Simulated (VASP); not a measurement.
# AlIn (R-3m) in VASP: single point with PBEsol

Aim: the single point of AlIn with PBEsol.

Everything below comes from runs of VASP 6.6.1. Logs are shortened: lines on timing, memory, paths and dates and some standing lists are left out, and cuts for length are marked.

## 1. The cell of the first run

The structure is trigonal, space group R-3m (No. 166). Conventional cell: a = 3.119 Å, b = 3.119 Å, c = 15.524 Å, α = 90.00°, β = 90.00°, γ = 120.00°. Al (site symmetry -3m) has 6 Al at 3.12 Å and 6 In at 3.15 Å within 4.1 Å. In (site symmetry -3m) has 6 In at 3.12 Å and 6 Al at 3.15 Å within 4.1 Å.

## 2. Single point, PBEsol (Tl replaced by Al, lengths x 0.950, strained)

INCAR reads:

```
SYSTEM = AlIn
ALGO = Normal
EDIFF = 1E-6
ENCUT = 500
GGA = PS
GGA_COMPAT = .False.
ISIF = 2
ISMEAR = 0
LASPH = .True.
LCHARG = .True.
LELF = .True.
LREAL = .False.
LVHAR = .True.
LWAVE = .False.
NBANDS = 15
NELM = 120
PREC = Accurate
SIGMA = 0.1
```

KPOINTS reads:

```
k-points
0
Gamma
  15 15 15
  0 0 0
```

POSCAR reads:

```
AlIn
1.0
    1.5594479785      0.9003477102      5.1747299081
   -1.5594479785      0.9003477102      5.1747299081
    0.0000000000     -1.8006954204      5.1747299081
Al In
1 1
Direct
    0.5000000000      0.5000000000      0.5000000000
    0.0000000000      0.0000000000      0.0000000000
```

Potentials or basis: VASP PAW PBE potentials, release 64 (Al, In_d).

Started as:

```
> cat potpaw_PBE.64/Al/POTCAR potpaw_PBE.64/In_d/POTCAR > POTCAR
> mpirun -np 1 vasp_std > vasp.out
```

OUTCAR:

```text
SYSTEM = AlIn
   EDIFF = 1E-6
   ENCUT = 500
   GGA = PS
   ISIF = 2
   ISMEAR = 0
   LASPH = .True.
   LREAL = .False.
   NELM = 120
   PREC = Accurate

 ion  position               nearest neighbor table
   1  0.500  0.500  0.500-   2 3.15   2 3.15   2 3.15   2 3.15   2 3.15   2 3.15
   2  0.000  0.000  0.000-   1 3.15   1 3.15   1 3.15   1 3.15   1 3.15   1 3.15

  LATTYP: Found a trigonal (rhomboedric) cell.
 ALAT       =     5.4790814576
 COS(alpha) =     0.8379846121

  Lattice vectors:

 A1 = (   1.5594479785,   0.9003477102,   5.1747299081)
 A2 = (  -1.5594479785,   0.9003477102,   5.1747299081)
 A3 = (   0.0000000000,  -1.8006954204,   5.1747299081)

Analysis of symmetry for initial positions (statically):
=====================================================================
 Subroutine PRICEL returns:
 Original cell was already a primitive cell.

 Routine SETGRP: Setting up the symmetry group for a
 trigonal (rhombohedral) supercell.

 Subroutine GETGRP returns: Found 12 space group operations
 (whereof 12 operations were pure point group operations)
 out of a pool of 12 trial point group operations.

The static configuration has the point symmetry D_3d.

Analysis of symmetry for dynamics (positions and initial velocities):
=====================================================================
 Subroutine PRICEL returns:
 Original cell was already a primitive cell.

 Routine SETGRP: Setting up the symmetry group for a
 trigonal (rhombohedral) supercell.

 Subroutine GETGRP returns: Found 12 space group operations
 (whereof 12 operations were pure point group operations)
 out of a pool of 12 trial point group operations.

The dynamic configuration has the point symmetry D_3d.

 Subroutine INISYM returns: Found 12 space group operations
 (whereof 12 operations are pure point group operations),
 and found     1 'primitive' translations

----------------------------------------------------------------------------------------

                                     Primitive cell

  volume of cell :      43.5933

  direct lattice vectors                    reciprocal lattice vectors
     1.559447978  0.900347710  5.174729908     0.320626277  0.185113668  0.064415600
    -1.559447978  0.900347710  5.174729908    -0.320626277  0.185113668  0.064415600
     0.000000000 -1.800695420  5.174729908     0.000000000 -0.370227335  0.064415600

  length of vectors
     5.479081458  5.479081458  5.479081458     0.375789368  0.375789368  0.375789368

  position of ions in fractional coordinates (direct lattice)
     0.500000000  0.500000000  0.500000000
     0.000000000  0.000000000  0.000000000

  ion indices of the primitive-cell ions
   primitive index   ion index
                 1           1
                 2           2

----------------------------------------------------------------------------------------

 KPOINTS: k-points

Automatic generation of k-mesh.
 Grid dimensions read from file:
 generate k-points for:   15   15   15

 Generating k-lattice:

  Cartesian coordinates                     Fractional coordinates (reciprocal lattice)
     0.021375085  0.012340911  0.004294373     0.066666667  0.000000000  0.000000000
    -0.021375085  0.012340911  0.004294373     0.000000000  0.066666667  0.000000000
     0.000000000 -0.024681822  0.004294373     0.000000000  0.000000000  0.066666667

  Length of vectors
     0.025052625  0.025052625  0.025052625

  Shift w.r.t. Gamma in fractional coordinates (k-lattice)
     0.000000000  0.000000000  0.000000000

 Subroutine IBZKPT returns following result:
 ===========================================

 Found    344 irreducible k-points:

 Following reciprocal coordinates:
            Coordinates               Weight
  0.000000  0.000000  0.000000      1.000000
  0.066667  0.000000 -0.000000      6.000000
  0.133333  0.000000  0.000000      6.000000
  0.200000  0.000000  0.000000      6.000000
  0.266667  0.000000  0.000000      6.000000
  0.333333  0.000000  0.000000      6.000000
[... 16 lines left out ...]
  0.133333  0.133333  0.000000      6.000000
  0.200000  0.133333  0.000000     12.000000
 [... further k-points ...]
   k-points           NKPTS =    344   k-points in BZ     NKDIM =    344   number of bands    NBANDS=     15
   number of dos      NEDOS =    301   number of ions     NIONS =      2
   total plane-waves  NPLWV =  64000
   dimension x,y,z NGX =    40 NGY =   40 NGZ =   40
   dimension x,y,z NGXF=    80 NGYF=   80 NGZF=   80
   ions per type =               1   1
   NGX,Y,Z   is equivalent  to a cutoff of  12.14, 12.14, 12.14 a.u.
   NGXF,Y,Z  is equivalent  to a cutoff of  24.27, 24.27, 24.27 a.u.
 SYSTEM =  AlIn
   PREC   = accura    normal or accurate (medium, high low for compatibility)
   ISTART =      0    job   : 0-new  1-cont  2-samecut
   ICHARG =      2    charge: 1-file 2-atom 10-const
   ISPIN  =      1    spin polarized calculation?
   LNONCOLLINEAR =      F non collinear calculations
   LSORBIT =      F    spin-orbit coupling
   LASPH  =      T    aspherical Exc in radial PAW
   ENCUT  =  500.0 eV  36.75 Ry    6.06 a.u.   9.99  9.99  9.99*2*pi/ulx,y,z
   NELM   =    120;   NELMIN=  2; NELMDL= -5     # of ELM steps
   EDIFF  = 0.1E-05   stopping-criterion for ELM
   LREAL  =      F    real-space projection
   EDIFFG = 0.1E-04   stopping-criterion for IOM
   NSW    =      0    number of steps for IOM
   IBRION =     -1    ionic relax: 0-MD 1-quasi-New 2-CG
   NFREE  =      0    steps in history (QN), initial steepest desc. (CG)
   ISIF   =      2    stress and relaxation
   ISYM   =      2    0-nonsym 1-usesym 2-fastsym
   POTIM  = 0.5000    time-step for ionic-motion
   TEBEG  =    0.0;   TEEND  =   0.0 temperature during run
   PSTRESS=    0.0 pullay stress
   NELECT =      16.0000    total number of electrons
   NUPDOWN=      -1.0000    fix difference up-down
   EMIN   =  10.00;   EMAX   =-10.00  energy-range for DOS
   EFERMI =   0.00;   METHOD = LEGACY
   ISMEAR =     0;   SIGMA  =   0.10  broadening in eV -4-tet -1-fermi 0-gaus
   EFERMI_NEDOS =   21; number of points for ismear=-14 and -15
   IALGO  =     38    algorithm
   IMIX   =      4    mixing-type and parameters
     AMIX     =   0.40;   BMIX     =  1.00
     AMIX_MAG =   1.60;   BMIX_MAG =  1.00
  volume/ion in A,a.u.               =      21.80       147.09
  Fermi-wavevector in a.u.,A,eV,Ry     =   1.172127  2.214999 18.692806  1.373882
  Thomas-Fermi vector in A             =   2.308561
   LORBIT       =      0    0 simple, 1 ext, 2 COOP (PROOUT), +10 PAW based schemes
   GGA     = PS    functional components
   LHFCALC =     F    Hartree Fock is set to
   AEXX    =    0.0000 exact exchange contribution
   IVDW    =     0    specifies the selected vdW correction
   LEPSILON=     F    determine dielectric tensor
   LRPA    =     F    only Hartree local field effects (RPA)
 non-spin polarized calculation
 Gauss-broadening in eV      SIGMA  =   0.10
  energy-cutoff  :      500.00
  volume of cell :       43.59
 maximum number of plane-waves:      1121
   NGX = 19   NGY = 19   NGZ = 19

 number of electron      15.9999997 magnetization

 Free energy of the ion-electron system (eV)
  ---------------------------------------------------
  ext. energy  EPLUGINS =         0.00000000
  ---------------------------------------------------
  free energy    TOTEN  =        -6.73887863 eV

  energy without entropy =       -6.73514159  energy(sigma->0) =       -6.73701011

 E-fermi :   7.5077     XC(G=0): -10.2989

 val. band max:        7.5049884555   @ k =   0.4667   0.4667   0.1333
 cond. band min:       7.5077876371   @ k =  -0.2667   0.2667   0.1333
 fundamental gap:      0.0027991817
 Fermi energy:         7.5077472541

 k-point     1 :       0.0000    0.0000    0.0000
  band No.  band energies     occupation
      1      -7.3107      2.00000
      2      -7.2037      2.00000
      3      -7.2037      2.00000
      4      -6.8821      2.00000
      5      -6.8821      2.00000
      6      -2.7121      2.00000
      7       3.1050      2.00000
      8       3.5128      2.00000
      9      16.6534      0.00000
     10      16.6534      0.00000
     11      18.4851      0.00000
     12      18.5317      0.00000
     13      18.5317      0.00000
     14      18.8580      0.00000
     15      19.6731      0.00000

 k-point     2 :       0.0667    0.0000   -0.0000
  band No.  band energies     occupation
      1      -7.2960      2.00000
      2      -7.2090      2.00000
      3      -7.1834      2.00000
      4      -6.8978      2.00000
      5      -6.8852      2.00000
      6      -2.6143      2.00000
      7       3.0699      2.00000
      8       3.7422      2.00000
      9      15.4395      0.00000
     10      16.1867      0.00000
     11      17.8529      0.00000
     12      17.9581      0.00000
     13      18.6664      0.00000
     14      18.8088      0.00000
     15      19.2350      0.00000

 k-point     3 :       0.1333    0.0000    0.0000
  band No.  band energies     occupation
      1      -7.2785      2.00000
      2      -7.2008      2.00000
      3      -7.1254      2.00000
      4      -6.9417      2.00000
      5      -6.8939      2.00000
      6      -2.3191      2.00000
      7       3.1254      2.00000
      8       4.2673      2.00000
      9      13.3854      0.00000
     10      15.4226      0.00000
     11      15.9655      0.00000
     12      17.0397      0.00000
     13      17.5002      0.00000
     14      18.4269      0.00000
     15      19.1532      0.00000
[... 343 lines left out ...]
 k-point    23 :       0.1333    0.1333    0.0000
  band No.  band energies     occupation
      1      -7.2781      2.00000
      2      -7.2006      2.00000
      3      -7.1254      2.00000
      4      -6.9420      2.00000
      5      -6.8937      2.00000
      6      -2.2851      2.00000
      7       2.6667      2.00000
      8       4.7898      2.00000
      9      13.7474      0.00000
     10      15.0843      0.00000
     11      15.2323      0.00000
     12      16.8100      0.00000
     13      17.8766      0.00000
     14      18.3816      0.00000
     15      19.7764      0.00000

 k-point    24 :       0.2000    0.1333    0.0000
  band No.  band energies     occupation
      1      -7.2672      2.00000
      2      -7.2002      2.00000
      3      -7.0609      2.00000
      4      -6.9797      2.00000
      5      -6.9035      2.00000
      6      -1.9702      2.00000
      7       2.7173      2.00000
      8       5.3483      2.00000
      9      12.8011      0.00000
     10      13.5153      0.00000
     11      14.1241      0.00000
     12      16.5441      0.00000
     13      17.4836      0.00000
     14      18.1846      0.00000
     15      20.0115      0.00000

 [... further k-points ...]

------------------------ aborting loop because EDIFF is reached ----------------------------------------

  FORCE on cell =-STRESS in cart. coord.  units (eV):
  Direction    XX          YY          ZZ          XY          YZ          ZX
  --------------------------------------------------------------------------------------
  -------------------------------------------------------------------------------------
  Total       -0.2825027     -0.2825027     -0.5743036      0.0000000      0.0000000      0.0000000
  in kB      -10.3827672    -10.3827672    -21.1072677      0.0000000      0.0000000      0.0000000
  external PRESSURE =     -13.9576007 kB  Pullay stress =       0.0000000 kB

 VOLUME and BASIS-vectors are now :
 -----------------------------------------------------------------------------
  energy-cutoff  :      500.00
  volume of cell :       43.59
      direct lattice vectors                 reciprocal lattice vectors
     1.559447978  0.900347710  5.174729908     0.320626277  0.185113668  0.064415600
    -1.559447978  0.900347710  5.174729908    -0.320626277  0.185113668  0.064415600
     0.000000000 -1.800695420  5.174729908     0.000000000 -0.370227335  0.064415600

 POSITION                                       TOTAL-FORCE (eV/Angst)
 -----------------------------------------------------------------------------------
      0.00000      0.00000      7.76209         0.000000      0.000000      0.000000
      0.00000      0.00000      0.00000         0.000000     -0.000000     -0.000000
 -----------------------------------------------------------------------------------
    total drift:                               -0.000000     -0.000000     -0.000000

  FREE ENERGIE OF THE ION-ELECTRON SYSTEM (eV)
  ---------------------------------------------------
  free  energy   TOTEN  =        -6.7388786262 eV

  energy  without entropy=       -6.7351415859  energy(sigma->0) =       -6.73701011
```

Run time: 5 min. Hardware: 1 thread of Intel Xeon (Emerald Rapids), shared host; peak memory 0.4 GiB.

Results:

* Free energy: -6.7389 eV
* Pressure: -1.4 GPa
* Band gap on the k mesh: zero (bands 8 and 9 overlap by 4.92 eV)

Stress tensor (GPa, compression positive):
```
-1.04  0.00  0.00
 0.00 -1.04  0.00
 0.00  0.00 -2.11
```

Caveat: the cell differs from its parent crystal (Tl replaced by Al, lengths x 0.950, strained); the PAW data sets were made with another functional, which shifts forces and pressure a little; spin-orbit coupling is left out, which moves the levels of the heavy elements.
